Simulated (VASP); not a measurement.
A run of VASP 6.6.1 is set up as follows.

Contents of INCAR:

```
  ALGO = Normal
  EDIFF = 1E-6
  ENCUT = 520
  GGA = PS
  ISIF = 2
  ISMEAR = 0
  LASPH = T
  LCHARG = F
  LREAL = F
  LWAVE = F
  NBANDS = 16
  NELM = 80
  PREC = Accurate
  SIGMA = 0.1
```

KPOINTS

```
k-points
0
Gamma
  6 6 6
```

File POSCAR:

```
SnAs
1.0
    0.0000000000      2.8405000000      2.8405000000
    2.8405000000      0.0000000000      2.8405000000
    2.8405000000      2.8405000000      0.0000000000
Sn As
1 1
Direct
    0.0000000000      0.0000000000      0.0000000000
    0.5000000000      0.5000000000      0.5000000000
```

Potentials or basis: VASP PAW PBE potentials, release 64 (Sn_d, As).

The run is started by

```console
$ cat potpaw_PBE.64/Sn_d/POTCAR potpaw_PBE.64/As/POTCAR > POTCAR
$ mpirun -np 1 vasp_std > vasp.out
```

Question: Predict the pressure.

Answer: 1.1 GPa.

Question: Estimate the band gap on the k mesh.

Answer: None (metal or under the smearing width).

Caveat: the PAW data sets were made with another functional, which shifts forces and pressure a little.

The PBEsol single point behind this (2 atoms in its input) took 26 s of wall time on one MPI rank of Intel Xeon Platinum 8175M (Skylake/Cascade Lake). The host was shared, so the time is rough.
